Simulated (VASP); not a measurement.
# Cu2O (Cuprite) with PBE: from relaxation to properties, part 6 of 7

How well does PBE reproduce what experiment finds for Cu2O (Cuprite)? The cell is relaxed first, and properties follow on it. The start is a cell from a database of measured crystal structures.

VASP 6.6.1, plane waves and PAW; the level of theory is named at each step.

So far. Step 9 (Electric field gradients (PBE)): The largest gradient, -58.42 V/Å², sits on Cu1 and like sites; times the quadrupole moment of a nucleus that has one, it gives the coupling that NMR and NQR see. Step 10 (Core-level energies (PBE)): Atoms of one element give levels within 0.1 eV of each other. The relaxed cell has a = 4.308 Å (conventional setting).

### Step 11. Starting orbitals for the hybrid

Level of this step: PBE; plane waves and PAW (Cu, O) (VASP).

A hybrid converges badly from random orbitals, so a cheap semilocal run writes a WAVECAR on the same mesh first.

The input, INCAR:

```
SYSTEM = Cu2O
PREC = Accurate
ENCUT = 520
EDIFF = 1E-05
NELM = 100
ISMEAR = 0
SIGMA = 0.05
LREAL = .FALSE.
ALGO = Normal
GGA = PE
NBANDS = 34
LASPH = .TRUE.
LORBIT = 11
LWAVE = .TRUE.
LCHARG = .FALSE.
KPAR = 2
NCORE = 2
```

The input, POSCAR:

```
Cu2O
1.0
    4.3078385414      0.0000000000      0.0000000000
    0.0000000000      4.3078385414      0.0000000000
    0.0000000000      0.0000000000      4.3078385414
Cu O
4 2
Direct
    0.2500000000      0.2500000000      0.2500000000
    0.2500000000      0.7500000000      0.7500000000
    0.7500000000      0.7500000000      0.2500000000
    0.7500000000      0.2500000000      0.7500000000
    0.0000000000      0.0000000000      0.0000000000
    0.5000000000      0.5000000000      0.5000000000
```

The input, KPOINTS:

```
Automatic mesh
0
Gamma
3 3 3
0 0 0
```

The projector-augmented-wave data sets are Cu and O (PBE family, release 64).

Run with:

```console
$ mpirun -np 4 vasp_std
```

What it wrote:

```text
[banner, memory and clock lines left out]
running    4 mpi-ranks, on    1 nodes
 distrk:  each k-point on    2 cores,    2 groups
 distr:  one band on    2 cores,    1 groups

 POSCAR found type information on POSCAR CuO
 POSCAR found :  2 types and       6 ions
 LDA part: xc-table for (Slater+PW92), standard interpolation
 POSCAR, INCAR and KPOINTS ok, starting setup
 FFT: planning ... GRIDC
 FFT: planning ... GRID_SOFT
 FFT: planning ... GRID
 WAVECAR not read
 entering main loop
       N       E                     dE             d eps       ncg     rms          rms(c)
DAV:   1     0.540923491285E+03    0.54092E+03   -0.25347E+04   272   0.253E+03
DAV:   2     0.664510019804E+02   -0.47447E+03   -0.46034E+03   274   0.476E+02
DAV:   3    -0.263779918143E+02   -0.92829E+02   -0.89669E+02   386   0.231E+02
DAV:   4    -0.332395984643E+02   -0.68616E+01   -0.67641E+01   422   0.673E+01
DAV:   5    -0.333053065494E+02   -0.65708E-01   -0.65630E-01   374   0.878E+00    0.182E+01
DAV:   6    -0.304355668532E+02    0.28697E+01   -0.60138E+01   354   0.143E+02    0.124E+01
DAV:   7    -0.271803573286E+02    0.32552E+01   -0.14718E+01   336   0.924E+01    0.328E+00
DAV:   8    -0.272911905667E+02   -0.11083E+00   -0.19563E+00   342   0.814E+00    0.161E+00
DAV:   9    -0.272667015259E+02    0.24489E-01   -0.10461E-01   366   0.451E+00    0.663E-01
DAV:  10    -0.272602554098E+02    0.64461E-02   -0.43915E-02   382   0.331E+00    0.324E-01
DAV:  11    -0.272588128493E+02    0.14426E-02   -0.99310E-03   396   0.114E+00    0.941E-02
DAV:  12    -0.272586719230E+02    0.14093E-03   -0.12318E-03   382   0.358E-01    0.326E-02
DAV:  13    -0.272586812773E+02   -0.93543E-05   -0.25845E-04   366   0.194E-01    0.130E-02
DAV:  14    -0.272586780065E+02    0.32708E-05   -0.16520E-05   154   0.927E-02
   1 F= -.27258678E+02 E0= -.27258678E+02  d E =-.445071E-11
 writing wavefunctions
```

The job ended after 3.4 s (4 MPI ranks of Intel Xeon 6975P-C (Granite Rapids), shared host; peak memory 0.57 GiB; 9.1 s of CPU time).

OUTCAR, selected parts (step 11):

```text
   k-points           NKPTS =      4   k-points in BZ     NKDIM =      4   number of bands    NBANDS=     34

   NELECT =      56.0000    total number of electrons

 E-fermi :   4.6402

 k-point     1 :       0.0000    0.0000    0.0000
  band No.  band energies     occupation
    ...
     24       2.9116      2.00000
     25       2.9116      2.00000
     26       4.4144      2.00000
     27       4.4144      2.00000
     28       4.4144      2.00000
     29       4.8808      0.00000
     30       5.7691      0.00000
     31       5.7691      0.00000
     32      12.1596      0.00000
     33      12.1596      0.00000
    ...

  Total        0.1624270      0.1624270      0.1624270     -0.0000000      0.0000000      0.0000000
  in kB        3.2552958      3.2552958      3.2552958     -0.0000000      0.0000000      0.0000000
  external PRESSURE =       3.2552958 kB  Pullay stress =       0.0000000 kB

 POSITION                                       TOTAL-FORCE (eV/Angst)
 -----------------------------------------------------------------------------------
      1.07696      1.07696      1.07696        -0.000000     -0.000000      0.000000
      1.07696      3.23088      3.23088         0.000000     -0.000000     -0.000000
      3.23088      3.23088      1.07696         0.000000     -0.000000     -0.000000
      3.23088      1.07696      3.23088         0.000000      0.000000      0.000000
      0.00000      0.00000      0.00000        -0.000000      0.000000      0.000000
      2.15392      2.15392      2.15392        -0.000000      0.000000      0.000000
 -----------------------------------------------------------------------------------
    total drift:                               -0.000000      0.000000      0.000000

  FREE ENERGIE OF THE ION-ELECTRON SYSTEM (eV)
  ---------------------------------------------------
  free  energy   TOTEN  =       -27.2586780065 eV

  energy  without entropy=      -27.2586780065  energy(sigma->0) =      -27.25867801

[... 7 parts as in an earlier step ...]

[... 7 further parts left out ...]
```

This step gave:

```yaml
scf_cycles: 14
irreducible_k_points: 4
free_energy_toten: -27.26 eV
fermi_energy: 4.640 eV
pressure: 0.3255 GPa
gap_on_the_k_mesh: 0.4664 eV
least_direct_gap_on_the_k_mesh: 0.4664 eV
```

The run ends at a pressure of 0.33 GPa.

### Step 12. Band structure (HSE06)

This step: HSE06; plane waves and PAW (Cu, O) (VASP 6.6.1).

HSE06 mixes in a quarter of exact exchange at short range, at far higher cost; in semiconductors this cures much of the gap error, while metals seldom gain.

The input, INCAR:

```
SYSTEM = Cu2O
PREC = Accurate
ENCUT = 520
EDIFF = 1E-06
NELM = 100
ISMEAR = 0
SIGMA = 0.05
LREAL = .FALSE.
ALGO = Normal
LHFCALC = .TRUE.
AEXX = 0.25
GGA = PE
HFSCREEN = 0.2
LASPH = .TRUE.
NBANDS = 34
PRECFOCK = Fast
LORBIT = 11
LWAVE = .FALSE.
LCHARG = .FALSE.
KPAR = 2
```

POSCAR is that of step 11.

KPOINTS is that of step 11.

The input, KPOINTS_OPT:

```
Line mode
6
Line-mode
Reciprocal
  0.00000000   0.00000000   0.00000000 GAMMA
  0.00000000   0.50000000   0.00000000 X

  0.00000000   0.50000000   0.00000000 X
  0.50000000   0.50000000   0.00000000 M

  0.50000000   0.50000000   0.00000000 M
  0.00000000   0.00000000   0.00000000 GAMMA

  0.00000000   0.00000000   0.00000000 GAMMA
  0.50000000   0.50000000   0.50000000 R

  0.50000000   0.50000000   0.50000000 R
  0.00000000   0.50000000   0.00000000 X

  0.50000000   0.50000000   0.00000000 M
  0.50000000   0.50000000   0.50000000 R
```

The WAVECAR or CHGCAR of an earlier step is read.

Run with:

```console
$ mpirun -np 4 vasp_std
```

What it wrote:

```text
[banner, memory and clock lines left out]
running    4 mpi-ranks, on    1 nodes
 distrk:  each k-point on    2 cores,    2 groups
 distr:  one band on    1 cores,    2 groups

 POSCAR found type information on POSCAR CuO
 POSCAR found :  2 types and       6 ions
 LDA part: xc-table for (Slater+PW92), standard interpolation
 found WAVECAR, reading the header
 POSCAR, INCAR and KPOINTS ok, starting setup
 FFT: planning ... GRIDC
 FFT: planning ... GRID_SOFT
 FFT: planning ... GRID
 reading WAVECAR
 the WAVECAR file was read successfully
 initial charge from wavefunction
 entering main loop
       N       E                     dE             d eps       ncg     rms          rms(c)
DAV:   1    -0.319990685418E+02   -0.31999E+02   -0.27543E+00   424   0.377E+01    0.397E+00
DAV:   2    -0.316706285880E+02    0.32844E+00   -0.21543E+00   348   0.323E+01    0.629E-01
DAV:   3    -0.317194948825E+02   -0.48866E-01   -0.81676E-02   432   0.376E+00    0.610E-01
DAV:   4    -0.317131097755E+02    0.63851E-02   -0.48124E-02   310   0.484E+00    0.288E-01
DAV:   5    -0.317134051866E+02   -0.29541E-03   -0.36814E-03   398   0.983E-01    0.172E-01
DAV:   6    -0.317132285503E+02    0.17664E-03   -0.10323E-03   380   0.649E-01    0.868E-02
DAV:   7    -0.317131916991E+02    0.36851E-04   -0.21808E-04   354   0.278E-01    0.494E-02
DAV:   8    -0.317131770471E+02    0.14652E-04   -0.31961E-05   420   0.103E-01    0.312E-02
DAV:   9    -0.317131731567E+02    0.38904E-05   -0.10963E-05   352   0.441E-02    0.197E-02
DAV:  10    -0.317131718641E+02    0.12927E-05   -0.73885E-07   150   0.149E-02    0.119E-02
DAV:  11    -0.317131715388E+02    0.32526E-06   -0.15368E-06   148   0.189E-02
   1 F= -.31713172E+02 E0= -.31713172E+02  d E =-.366937E-12
 Start KPOINTS_OPT (optional k-point list driver)
k-point batch [1-4\36]
       N       E                     dE             ncg
DAV:   1     0.230645323005E+04    0.81561E+03      272
DAV:   2     0.147798645202E+03   -0.21587E+04      272
DAV:   3    -0.226490642326E+03   -0.37429E+03      368
DAV:   4    -0.264446810681E+03   -0.37956E+02      418
DAV:   5    -0.265488652293E+03   -0.10418E+01      406
DAV:   6    -0.265499628498E+03   -0.10976E-01      416
DAV:   7    -0.265499746983E+03   -0.11848E-03      400
DAV:   8    -0.265499749336E+03   -0.23532E-05      272
DAV:   9    -0.265499749455E+03   -0.11932E-06      248
[...]
k-point batch [33-36\36]
       N       E                     dE             ncg
DAV:   1     0.232247487470E+04   -0.53760E+04      272
DAV:   2     0.104662944961E+03   -0.22178E+04      274
DAV:   3    -0.238501829506E+03   -0.34316E+03      372
DAV:   4    -0.272551860146E+03   -0.34050E+02      380
DAV:   5    -0.273679554415E+03   -0.11277E+01      358
DAV:   6    -0.273694798588E+03   -0.15244E-01      350
DAV:   7    -0.273695149915E+03   -0.35133E-03      358
DAV:   8    -0.273695164813E+03   -0.14897E-04      286
DAV:   9    -0.273695165593E+03   -0.78095E-06      214
```

Run time: 6.5 min. Hardware: 4 MPI ranks; peak memory 1.1 GiB; 23 min of CPU time.

Parts of OUTCAR (step 12):

```text
   k-points           NKPTS =      4   k-points in BZ     NKDIM =     27   number of bands    NBANDS=     34

   NELECT =      56.0000    total number of electrons

  exchange ACFDT corr.  =         0.00000000  see jH, gK, PRB 81, 115126

 E-fermi :   3.6204

 k-point     1 :       0.0000    0.0000    0.0000
  band No.  band energies     occupation
    ...
     24       1.2031      2.00000
     25       1.2031      2.00000
     26       3.3813      2.00000
     27       3.3813      2.00000
     28       3.3813      2.00000
     29       5.3412      0.00000
     30       6.0435      0.00000
     31       6.0435      0.00000
     32      13.3062      0.00000
     33      13.3062      0.00000
    ...

 POSITION                                       TOTAL-FORCE (eV/Angst)
 -----------------------------------------------------------------------------------
      1.07696      1.07696      1.07696         0.000000      0.000000      0.000000
      1.07696      3.23088      3.23088         0.000000      0.000000     -0.000000
      3.23088      3.23088      1.07696         0.000000     -0.000000      0.000000
      3.23088      1.07696      3.23088        -0.000000      0.000000     -0.000000
      0.00000      0.00000      0.00000         0.000000     -0.000000     -0.000000
      2.15392      2.15392      2.15392         0.000000     -0.000000     -0.000000
 -----------------------------------------------------------------------------------
    total drift:                               -0.000034     -0.000014     -0.000014

  FREE ENERGIE OF THE ION-ELECTRON SYSTEM (eV)
  ---------------------------------------------------
  free  energy   TOTEN  =       -31.7131715388 eV

  energy  without entropy=      -31.7131715388  energy(sigma->0) =      -31.71317154

[... 8 parts as in an earlier step ...]

[... 6 further parts left out ...]
```

The k-mesh is coarse for exact exchange; levels may shift by about 0.1 eV on a finer one. The PAW data sets were made with PBE, which is usual practice but a small mismatch for other functionals.

Numbers from this step:

- SCF cycles: 11
- free energy (TOTEN): -31.71 eV
- Fermi energy: 3.620 eV
- least gap on mesh and path: 1.960 eV
- least direct gap on mesh and path: 1.960 eV

The electronic bands at the labelled points (eV, zero at the valence-band top; v1 is the highest filled band, c1 the lowest empty one):

```csv
point,v4,v3,v2,v1,c1,c2,c3,c4
Γ,-2.18,0.00,0.00,0.00,1.96,2.66,2.66,9.92
0.60 of the way,-1.96,-1.70,-0.17,-0.17,2.76,3.89,4.16,7.98
X,-1.65,-1.65,-0.30,-0.30,3.78,3.78,5.70,5.70
0.60 of the way,-1.71,-1.71,-0.54,-0.54,3.66,3.66,5.45,5.45
M,-1.68,-1.68,-0.65,-0.65,3.39,3.39,5.48,5.48
0.60 of the way,-2.05,-1.17,-0.49,-0.16,2.65,3.77,4.21,7.83
Γ,-2.18,0.00,0.00,0.00,1.96,2.66,2.66,9.92
0.40 of the way,-1.98,-0.92,-0.92,-0.27,2.95,4.35,4.35,6.98
R,-0.87,-0.73,-0.73,-0.73,3.92,3.92,3.92,6.71
0.40 of the way,-1.36,-1.27,-0.68,-0.68,3.79,4.32,4.65,5.83
X,-1.65,-1.65,-0.30,-0.30,3.78,3.78,5.70,5.70
jump to M,-1.68,-1.68,-0.65,-0.65,3.39,3.39,5.48,5.48
0.60 of the way,-1.05,-1.05,-0.79,-0.72,3.41,4.53,4.53,5.53
R,-0.87,-0.73,-0.73,-0.73,3.92,3.92,3.92,6.71
```

Of the projections kept (Cu, O), the largest for each band there; the rest of the weight can lie on other orbitals:

| point | v4 | v3 | v2 | v1 | c1 | c2 | c3 | c4 |
| --- | --- | --- | --- | --- | --- | --- | --- | --- |
| Γ | Cu 1.00 | Cu 0.86 | Cu 0.86 | Cu 0.86 | Cu 0.86 | Cu 1.00 | Cu 1.00 | Cu 0.64 |
| X | Cu 0.79 | Cu 0.79 | Cu 0.86 | Cu 0.86 | Cu 0.65 | Cu 0.65 | Cu 1.00 | Cu 1.00 |
| M | Cu 0.79 | Cu 0.79 | Cu 0.86 | Cu 0.86 | Cu 0.88 | Cu 0.88 | Cu 0.53 | Cu 0.53 |
| Γ | Cu 1.00 | Cu 0.86 | Cu 0.86 | Cu 0.86 | Cu 0.86 | Cu 1.00 | Cu 1.00 | Cu 0.64 |
| R | Cu 0.98 | Cu 0.91 | Cu 0.91 | Cu 0.91 | Cu 0.57 | Cu 0.57 | Cu 0.57 | Cu 0.65 |
| X | Cu 0.79 | Cu 0.79 | Cu 0.86 | Cu 0.86 | Cu 0.65 | Cu 0.65 | Cu 1.00 | Cu 1.00 |

The gap moves by +1.49 eV against PBE, which ran on another mesh.

(Part 6 of 7 ends here.)

[Lines on the potential files, build, host, timing and source positions are cut from VASP's logs without a mark.]

[Logs are printed without paths, hosts, clocks, repeated set-up lines and the standing remarks that a program may print on its own settings, such as how far it seeks lower states.]

[Hosts, paths, dates, database ids (printed as entryN), source tags and the programs' standing remarks are cut or masked in the printed files.]

[A measured line is paired with the nearest computed mode of its activity, which favours agreement.]

[In band tables of VASP the shares of atoms and orbitals are scaled to a sum of 1 inside the atoms' spheres.]
